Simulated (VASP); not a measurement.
# Fe2O3 (Hematite): cell size against the level of theory, part 3 of 4

How close do the usual functionals, with and without dispersion, come to the cell of Fe2O3 (Hematite)? The start is a cell from a database of measured crystal structures.

VASP 6.6.1, plane waves and PAW; the level of theory is named at each step.

Still holding for the runs below: The magnetic state follows from one typed start and may not be the lowest. Experiment finds antiferromagnetic order in this phase (below 260 K, pmc:7729397), so this ferromagnetic run describes another state.

So far. Step 2 (Relaxation with LDA): It ends with a largest force of 0.005 eV/Å and a pressure of 0.00 GPa. The volume lies -18.4 % from that of the database's start, which holds the thermal and zero-point expansion of its experiment. That is far more than a functional's usual error. The conventional cell has a = 4.662 and c = 13.127 Å. The largest moment is 0.93 μB. Step 3 (Relaxation with PBEsol): It ends at 8.456 Å³/atom, -16.2 % from the start, with 0.00 GPa left.

### Step 4. Relaxation with PBE

This step: PBE, spin-polarised from a ferromagnetic start; plane waves and PAW (Fe, O) (VASP 6.6.1).

PBE, the usual starting point, adds the gradient of the density.

Contents of INCAR:

```
SYSTEM = Fe2O3
PREC = Accurate
ENCUT = 560
EDIFF = 1E-06
NELM = 100
ISMEAR = -1
SIGMA = 0.05
LREAL = .FALSE.
ALGO = Normal
GGA = PE
NBANDS = 56
ISPIN = 2
MAGMOM = 3 3 3 3 0 0 0 0 0 0
LASPH = .TRUE.
LMAXMIX = 4
LORBIT = 11
LWAVE = .FALSE.
LCHARG = .FALSE.
KPAR = 8
IBRION = 2
NSW = 60
ISIF = 3
EDIFFG = -0.01
```

Contents of POSCAR:

```
Fe2O3
1.0
    2.5190000000      1.4543453281      4.5906666667
   -2.5190000000      1.4543453281      4.5906666667
    0.0000000000     -2.9086906562      4.5906666667
Fe O
4 6
Direct
    0.3553000000      0.3553000000      0.3553000000
    0.1447000000      0.1447000000      0.1447000000
    0.6447000000      0.6447000000      0.6447000000
    0.8553000000      0.8553000000      0.8553000000
    0.5559000000      0.9441000000      0.2500000000
    0.2500000000      0.5559000000      0.9441000000
    0.9441000000      0.2500000000      0.5559000000
    0.4441000000      0.0559000000      0.7500000000
    0.7500000000      0.4441000000      0.0559000000
    0.0559000000      0.7500000000      0.4441000000
```

Contents of KPOINTS:

```
Automatic mesh
0
Gamma
7 7 7
0 0 0
```

Potentials, in the order of the species: Fe and O (PBE family, release 64).

Started as:

```bash
$ mpirun -np 8 vasp_std
```

What it wrote:

```text
[banner, memory and clock lines left out]
running    8 mpi-ranks, on    1 nodes
[...]
[... a notice as in an earlier step ...]

 LDA part: xc-table for (Slater+PW92), standard interpolation
 POSCAR, INCAR and KPOINTS ok, starting setup
[...]
entering main loop
       N       E                     dE             d eps       ncg     rms          rms(c)
DAV:   1     0.814127168541E+03    0.81413E+03   -0.31372E+04  9864   0.152E+03
DAV:   2     0.391230631760E+02   -0.77500E+03   -0.69463E+03 10008   0.400E+02
DAV:   3    -0.881245048961E+02   -0.12725E+03   -0.11654E+03 10920   0.177E+02
DAV:   4    -0.947802332321E+02   -0.66557E+01   -0.65267E+01 12048   0.433E+01
[...]
DAV:  18    -0.736341435885E+02   -0.18702E-04   -0.11319E-04 14296   0.110E-01    0.196E-02
DAV:  19    -0.736341423730E+02    0.12155E-05   -0.10929E-05 11928   0.293E-02    0.447E-03
DAV:  20    -0.736341426268E+02   -0.25377E-06   -0.62798E-07  6040   0.786E-03
   1 F= -.73634143E+02 E0= -.73582124E+02  d E =-.736341E+02  mag=    13.5470
[... from here on, the cycles between the ionic steps are left out ...]
   2 F= -.73967202E+02 E0= -.73921475E+02  d E =-.333060E+00  mag=     8.9839
   3 F= -.74360186E+02 E0= -.74328542E+02  d E =-.726043E+00  mag=     4.0002
   4 F= -.74544221E+02 E0= -.74504896E+02  d E =-.910078E+00  mag=     4.0042
   5 F= -.74665258E+02 E0= -.74629556E+02  d E =-.103112E+01  mag=     4.0004
   6 F= -.74670637E+02 E0= -.74634171E+02  d E =-.103649E+01  mag=     4.0006
   7 F= -.74670385E+02 E0= -.74634173E+02  d E =-.103624E+01  mag=     4.0006
   8 F= -.74688525E+02 E0= -.74652332E+02  d E =-.181400E-01  mag=     4.0007
   9 F= -.74688940E+02 E0= -.74652742E+02  d E =-.185551E-01  mag=     4.0007
  10 F= -.74686092E+02 E0= -.74648916E+02  d E =0.284883E-02  mag=     4.0019
  11 F= -.74693179E+02 E0= -.74656559E+02  d E =-.423810E-02  mag=     4.0011
  12 F= -.74694724E+02 E0= -.74657884E+02  d E =-.154544E-02  mag=     4.0011
  13 F= -.74694824E+02 E0= -.74657897E+02  d E =-.164506E-02  mag=     4.0011
  14 F= -.74694889E+02 E0= -.74657983E+02  d E =-.656957E-04  mag=     4.0011
 trial-energy change:   -0.000066  1 .order   -0.000066   -0.000124   -0.000007
 step:   1.3662(harm=  1.3662)  dis= 0.00089  next Energy=   -74.694889 (dE=-0.658E-04)
 reached required accuracy - stopping structural energy minimisation
```

Elapsed: 17 min, on 8 MPI ranks of AMD EPYC 7R43, shared host; peak memory 4.7 GiB.

From OUTCAR (step 4):

```text
  Total        0.0300460      0.0300460      0.0290704      0.0000000     -0.0000000      0.0000000
  in kB        0.5475369      0.5475369      0.5297578      0.0000000     -0.0000000      0.0000000
  external PRESSURE =       0.5416106 kB  Pullay stress =       0.0000000 kB

 POSITION                                       TOTAL-FORCE (eV/Angst)
 -----------------------------------------------------------------------------------
     -0.00000      0.00000      4.60520         0.000000     -0.000000     -0.005432
     -0.00000      0.00000      2.05536         0.000000     -0.000000      0.005432
     -0.00000      0.00000      8.71592         0.000000     -0.000000      0.005432
     -0.00000      0.00000     11.26576         0.000000     -0.000000     -0.005432
     -0.89414      1.38031      7.77065         0.004184     -0.000000     -0.000000
     -0.74831     -1.46450      7.77065        -0.002092      0.003623     -0.000000
      1.64245      0.08419      7.77065        -0.002092     -0.003623     -0.000000
      0.89414     -1.38031      5.55047        -0.004184     -0.000000     -0.000000
      0.74831      1.46450      5.55047         0.002092     -0.003623     -0.000000
     -1.64245     -0.08419      5.55047         0.002092      0.003623     -0.000000
 -----------------------------------------------------------------------------------
    total drift:                               -0.000000     -0.000000      0.000000

  FREE ENERGIE OF THE ION-ELECTRON SYSTEM (eV)
  ---------------------------------------------------
  free  energy   TOTEN  =       -74.6948893353 eV

  energy  without entropy=      -74.6210766482  energy(sigma->0) =      -74.65798299

 magnetization (x)
# of ion       s       p       d       tot
------------------------------------------
    1        0.007   0.010   0.929   0.945
    2        0.007   0.010   0.929   0.945
    3        0.007   0.010   0.929   0.945
    4        0.007   0.010   0.929   0.945
    5        0.000   0.027   0.000   0.027
    6        0.000   0.027   0.000   0.027
    7        0.000   0.027   0.000   0.027
    8        0.000   0.027   0.000   0.027
    9        0.000   0.027   0.000   0.027
   10        0.000   0.027   0.000   0.027
--------------------------------------------------
tot          0.028   0.200   3.715   3.942

[... 2 parts as in an earlier step ...]

[... 2 further parts left out ...]
[key lines of the parts left out:]
E-fermi :   5.5382
```

The steps of the relaxation:

| step | energy less that of the first step (eV) | largest force (eV/Å) | pressure (GPa) | volume (Å³) |
| --- | --- | --- | --- | --- |
| 1 | 0.0000 | 0.9147 | -4.90 | 100.91 |
| 2 | -0.3331 | 0.8997 | -7.80 | 96.47 |
| 3 | -0.7260 | 1.3987 | 15.66 | 83.95 |
| 4 | -0.9101 | 0.4380 | -9.05 | 91.46 |
| 5 | -1.0311 | 0.2938 | 1.61 | 87.65 |
| 6 | -1.0365 | 0.2476 | -0.58 | 88.35 |
| 7 | -1.0362 | 0.2622 | 0.11 | 88.11 |
| 8 | -1.0544 | 0.0285 | 1.88 | 87.30 |
| 9 | -1.0548 | 0.0141 | 1.64 | 87.40 |
| 10 | -1.0519 | 0.1118 | -2.57 | 88.77 |
| 11 | -1.0590 | 0.0443 | -0.23 | 87.99 |
| 12 | -1.0606 | 0.0088 | -0.12 | 87.98 |
| 13 | -1.0607 | 0.0154 | -0.06 | 87.97 |
| 14 | -1.0607 | 0.0054 | 0.05 | 87.92 |

| conventional cell, symmetrised | before | after | change |
| --- | --- | --- | --- |
| a (Å) | 5.038 | 4.782 | -5.1 % |
| b (Å) | 5.038 | 4.782 | -5.1 % |
| c (Å) | 13.772 | 13.321 | -3.3 % |
| volume (Å³/atom) | 10.09 | 8.79 | -12.9 % |

The atoms that moved most (Å, as changes of fractional coordinates times the final cell):

| atom | dx | dy | dz | length |
| --- | --- | --- | --- | --- |
| Fe2 | 0.000 | 0.000 | 0.128 | 0.128 |
| Fe1 | 0.000 | 0.000 | -0.128 | 0.128 |
| Fe4 | 0.000 | 0.000 | -0.128 | 0.128 |
| Fe3 | 0.000 | 0.000 | 0.128 | 0.128 |
| O5 | 0.034 | 0.000 | 0.000 | 0.034 |
| O8 | -0.034 | 0.000 | 0.000 | 0.034 |
| O6 | -0.017 | 0.029 | 0.000 | 0.034 |
| O7 | -0.017 | -0.029 | 0.000 | 0.034 |

The relaxed structure:

```xyz
10
Lattice="2.3908 1.3803 4.4404 -2.3908 1.3803 4.4404 0.0000 -2.7606 4.4404" Properties=species:S:1:pos:R:3 pbc="T T T"
Fe    0.0000    0.0000    4.6052
Fe    0.0000    0.0000    2.0554
Fe    0.0000    0.0000    8.7159
Fe    0.0000    0.0000   11.2658
O    -0.8941    1.3803    7.7707
O    -0.7483   -1.4645    7.7707
O     1.6425    0.0842    7.7707
O     0.8941   -1.3803    5.5505
O     0.7483    1.4645    5.5505
O    -1.6425   -0.0842    5.5505
```

It ends at 8.792 Å³/atom, -12.9 % from the start, with 0.05 GPa left. The conventional cell has a = 4.782 and c = 13.321 Å. Against its usual tendency, PBE gives a cell smaller than the listed one. The largest moment is 0.94 μB. That is far more than a functional's usual error.

### Step 5. Relaxation with r2SCAN

This step: r2SCAN, spin-polarised from a ferromagnetic start; plane waves and PAW (Fe, O) (VASP 6.6.1).

r2SCAN adds the kinetic-energy density, costs more than a GGA and is run with LASPH.

Changes to INCAR since step 4:

```diff
@@ -9,3 +9,4 @@
 ALGO = Normal
-GGA = PE
+METAGGA = R2SCAN
+LASPH = .TRUE.
 NBANDS = 56
@@ -13,3 +14,2 @@
 MAGMOM = 3 3 3 3 0 0 0 0 0 0
-LASPH = .TRUE.
 LMAXMIX = 4
```

POSCAR is that of step 4.

KPOINTS is that of step 4.

Started as:

```bash
$ mpirun -np 8 vasp_std
```

What it wrote:

```text
[banner, memory and clock lines left out]
running    8 mpi-ranks, on    1 nodes
[...]
[... a notice as in an earlier step ...]

 [... a notice as in an earlier step ...]

 LDA part: xc-table for (None), standard interpolation
 POSCAR, INCAR and KPOINTS ok, starting setup
[...]
entering main loop
       N       E                     dE             d eps       ncg     rms          rms(c)
DAV:   1     0.796102590275E+03    0.79610E+03   -0.32187E+04  9864   0.156E+03
DAV:   2    -0.693748456006E+01   -0.80304E+03   -0.71894E+03 10000   0.412E+02
DAV:   3    -0.140030404692E+03   -0.13309E+03   -0.12160E+03 10912   0.183E+02
DAV:   4    -0.146962429167E+03   -0.69320E+01   -0.68192E+01 12104   0.448E+01
[...]
DAV:  19    -0.108429138596E+03    0.28976E-05   -0.69939E-05 13088   0.798E-02    0.103E-02
DAV:  20    -0.108429137520E+03    0.10757E-05   -0.12703E-06  6888   0.121E-02    0.101E-02
DAV:  21    -0.108429136934E+03    0.58570E-06   -0.10333E-06  7528   0.206E-02
   1 F= -.10842914E+03 E0= -.10842748E+03  d E =-.108429E+03  mag=    19.9863
[... from here on, the cycles between the ionic steps are left out ...]
   2 F= -.10843093E+03 E0= -.10843047E+03  d E =-.179514E-02  mag=    19.9971
   3 F= -.10846924E+03 E0= -.10846837E+03  d E =-.400993E-01  mag=    19.9939
   4 F= -.10847098E+03 E0= -.10847008E+03  d E =-.174065E-02  mag=    19.9936
   5 F= -.10847122E+03 E0= -.10847032E+03  d E =-.198692E-02  mag=    19.9936
[...]
reached required accuracy - stopping structural energy minimisation
```

Wall time 22 min (8 MPI ranks); peak memory 4.9 GiB.

From OUTCAR (step 5):

```text
  Total       -0.0066819     -0.0066819     -0.0835539      0.0000000      0.0000000      0.0000000
  in kB       -0.1038265     -0.1038265     -1.2982919      0.0000000      0.0000000      0.0000000
  external PRESSURE =      -0.5019817 kB  Pullay stress =       0.0000000 kB

 POSITION                                       TOTAL-FORCE (eV/Angst)
 -----------------------------------------------------------------------------------
     -0.00000      0.00000      4.88993        -0.000000      0.000000      0.006768
     -0.00000      0.00000      1.99950        -0.000000      0.000000     -0.006768
     -0.00000      0.00000      8.88893        -0.000000      0.000000     -0.006768
     -0.00000      0.00000     11.77937        -0.000000     -0.000000      0.006768
     -0.98991      1.46977      8.03767         0.001582      0.000000      0.000000
     -0.77791     -1.59217      8.03767        -0.000791      0.001370     -0.000000
      1.76782      0.12240      8.03767        -0.000791     -0.001370     -0.000000
      0.98991     -1.46977      5.74119        -0.001582     -0.000000      0.000000
      0.77791      1.59217      5.74119         0.000791     -0.001370     -0.000000
     -1.76782     -0.12240      5.74119         0.000791      0.001370     -0.000000
 -----------------------------------------------------------------------------------
    total drift:                                0.000000     -0.000000      0.000000

  FREE ENERGIE OF THE ION-ELECTRON SYSTEM (eV)
  ---------------------------------------------------
  free  energy   TOTEN  =      -108.4712231282 eV

  energy  without entropy=     -108.4694143111  energy(sigma->0) =     -108.47031872

 magnetization (x)
# of ion       s       p       d       tot
------------------------------------------
    1        0.026   0.037   4.120   4.182
    2        0.026   0.037   4.120   4.182
    3        0.026   0.037   4.120   4.182
    4        0.026   0.037   4.120   4.182
    5        0.029   0.415   0.000   0.444
    6        0.029   0.415   0.000   0.444
    7        0.029   0.415   0.000   0.444
    8        0.029   0.415   0.000   0.444
    9        0.029   0.415   0.000   0.444
   10        0.029   0.415   0.000   0.444
--------------------------------------------------
tot          0.276   2.636  16.479  19.391

[... 2 parts as in an earlier step ...]

[... 2 further parts left out ...]
[key lines of the parts left out:]
E-fermi :   3.8687
```

The gap is read on the k-mesh alone, so it is an upper bound where the band edges lie off the mesh.

Step by step:

| step | energy less that of the first step (eV) | largest force (eV/Å) | pressure (GPa) | volume (Å³) |
| --- | --- | --- | --- | --- |
| 1 | 0.0000 | 0.1144 | 5.07 | 100.91 |
| 2 | -0.0018 | 0.0185 | -5.03 | 105.64 |
| 3 | -0.0401 | 0.0441 | -0.22 | 103.27 |
| 4 | -0.0418 | 0.0089 | -0.10 | 103.16 |
| 5 | -0.0421 | 0.0068 | -0.05 | 103.11 |

| conventional cell, symmetrised | before | after | change |
| --- | --- | --- | --- |
| a (Å) | 5.038 | 5.091 | +1.1 % |
| b (Å) | 5.038 | 5.091 | +1.1 % |
| c (Å) | 13.772 | 13.779 | +0.0 % |
| volume (Å³/atom) | 10.09 | 10.31 | +2.2 % |

The relaxed structure:

```xyz
10
Lattice="2.5457 1.4698 4.5930 -2.5457 1.4698 4.5930 0.0000 -2.9395 4.5930" Properties=species:S:1:pos:R:3 pbc="T T T"
Fe    0.0000    0.0000    4.8899
Fe    0.0000    0.0000    1.9995
Fe    0.0000    0.0000    8.8889
Fe    0.0000    0.0000   11.7794
O    -0.9899    1.4698    8.0377
O    -0.7779   -1.5922    8.0377
O     1.7678    0.1224    8.0377
O     0.9899   -1.4698    5.7412
O     0.7779    1.5922    5.7412
O    -1.7678   -0.1224    5.7412
```

It ends at 10.31 Å³/atom, +2.2 % from the start, with -0.05 GPa left. The conventional cell has a = 5.091 and c = 13.779 Å. The largest moment is 4.18 μB.

### Step 6. Relaxation with PBE + D3(BJ)

This step: PBE with D3(BJ), spin-polarised from a ferromagnetic start; plane waves and PAW (Fe, O) (VASP 6.6.1).

A dispersion term adds the long-range attraction that semilocal functionals lack. D3 with Becke-Johnson damping keeps a finite attraction at short range.

Changes to INCAR since step 5:

```diff
@@ -9,4 +9,4 @@
 ALGO = Normal
-METAGGA = R2SCAN
-LASPH = .TRUE.
+GGA = PE
+IVDW = 12
 NBANDS = 56
@@ -14,2 +14,3 @@
 MAGMOM = 3 3 3 3 0 0 0 0 0 0
+LASPH = .TRUE.
 LMAXMIX = 4
```

POSCAR is that of step 5.

KPOINTS is that of step 5.

Started as:

```bash
$ mpirun -np 8 vasp_std
```

What it wrote:

```text
[... set-up lines as in an earlier step ...]
 entering main loop
       N       E                     dE             d eps       ncg     rms          rms(c)
[... 20 cycles as in an earlier step ...]
   1 F= -.75300552E+02 E0= -.75248534E+02  d E =-.753006E+02  mag=    13.5470
[... from here on, the cycles between the ionic steps are left out ...]
   2 F= -.76002490E+02 E0= -.75961521E+02  d E =-.701938E+00  mag=     4.0237
   3 F= -.74704032E+02 E0= -.74675648E+02  d E =0.596520E+00  mag=     3.9948
   4 F= -.76514260E+02 E0= -.76476486E+02  d E =-.121371E+01  mag=     4.0006
   5 F= -.76565366E+02 E0= -.76528641E+02  d E =-.126481E+01  mag=     4.0001
   6 F= -.76565923E+02 E0= -.76529059E+02  d E =-.126537E+01  mag=     4.0001
   7 F= -.76616501E+02 E0= -.76580506E+02  d E =-.505781E-01  mag=     4.0004
   8 F= -.76616884E+02 E0= -.76581012E+02  d E =-.509611E-01  mag=     4.0004
   9 F= -.76624805E+02 E0= -.76589011E+02  d E =-.792075E-02  mag=     4.0004
  10 F= -.76624810E+02 E0= -.76589017E+02  d E =-.792645E-02  mag=     4.0004
  11 F= -.76626446E+02 E0= -.76590059E+02  d E =-.163534E-02  mag=     4.0007
  12 F= -.76626913E+02 E0= -.76590707E+02  d E =-.210234E-02  mag=     4.0006
  13 F= -.76627492E+02 E0= -.76591129E+02  d E =-.579544E-03  mag=     4.0006
 trial-energy change:   -0.000580  1 .order   -0.000560   -0.001240    0.000120
 step:   1.0777(harm=  1.0701)  dis= 0.00224  next Energy=   -76.627497 (dE=-0.584E-03)
 reached required accuracy - stopping structural energy minimisation
```

Wall time 19 min (8 MPI ranks); peak memory 5 GiB.

OUTCAR, selected parts (step 6):

```text
 Edisp (eV)   -1.94549

 Edisp (eV)   -1.94710

  Total       0.06550     0.06550     0.03290    -0.00000    -0.00000     0.00000
  in kB       1.21052     1.21052     0.60804    -0.00000    -0.00000     0.00000
  external pressure =        1.01 kB  Pullay stress =        0.00 kB

 POSITION                                       TOTAL-FORCE (eV/Angst)
 -----------------------------------------------------------------------------------
     -0.00000      0.00000      4.58642        -0.000000     -0.000000      0.003450
     -0.00000      0.00000      2.04868        -0.000000     -0.000000     -0.003450
     -0.00000      0.00000      8.68378        -0.000000     -0.000000     -0.003450
     -0.00000      0.00000     11.22153        -0.000000     -0.000000      0.003450
     -0.88636      1.37327      7.74095         0.000601     -0.000000     -0.000000
     -0.74610     -1.45425      7.74095        -0.000301      0.000521      0.000000
      1.63247      0.08098      7.74095        -0.000301     -0.000521      0.000000
      0.88636     -1.37327      5.52925        -0.000601     -0.000000     -0.000000
      0.74610      1.45425      5.52925         0.000301     -0.000521      0.000000
     -1.63247     -0.08098      5.52925         0.000301      0.000521      0.000000
 -----------------------------------------------------------------------------------
    total drift:                               -0.000000      0.000000      0.000000

  FREE ENERGIE OF THE ION-ELECTRON SYSTEM (eV)
  ---------------------------------------------------
  free  energy   TOTEN  =       -76.6274921562 eV

  energy  without entropy=      -76.5547662130  energy(sigma->0) =      -76.59112918

 magnetization (x)
# of ion       s       p       d       tot
------------------------------------------
    1        0.007   0.010   0.925   0.941
    2        0.007   0.010   0.925   0.941
    3        0.007   0.010   0.925   0.941
    4        0.007   0.010   0.925   0.941
    5        0.000   0.029   0.000   0.029
    6        0.000   0.029   0.000   0.029
    7        0.000   0.029   0.000   0.029
    8        0.000   0.029   0.000   0.029
    9        0.000   0.029   0.000   0.029
   10        0.000   0.029   0.000   0.029
--------------------------------------------------
tot          0.028   0.214   3.699   3.941

[... 2 parts as in an earlier step ...]

[... 2 further parts left out ...]
[key lines of the parts left out:]
E-fermi :   5.7111
```

It ends at 8.669 Å³/atom, -14.1 % from the start, with 0.10 GPa left. The conventional cell has a = 4.757 and c = 13.270 Å. The largest moment is 0.94 μB. That is far more than a functional's usual error. Against plain PBE, the dispersion term moves a by -0.5 % and c by -0.4 %.

[end of part 3 of 4]

[Lines on the potential files, build, host, timing and source positions are cut from VASP's logs without a mark.]

[Logs are printed without paths, hosts, clocks, repeated set-up lines and the standing remarks that a program may print on its own settings, such as how far it seeks lower states.]

[Hosts, paths, dates, database ids (printed as entryN), source tags and the programs' standing remarks are cut or masked in the printed files.]

[A measured line is paired with the nearest computed mode of its activity, which favours agreement.]

[In band tables of VASP the shares of atoms and orbitals are scaled to a sum of 1 inside the atoms' spheres.]
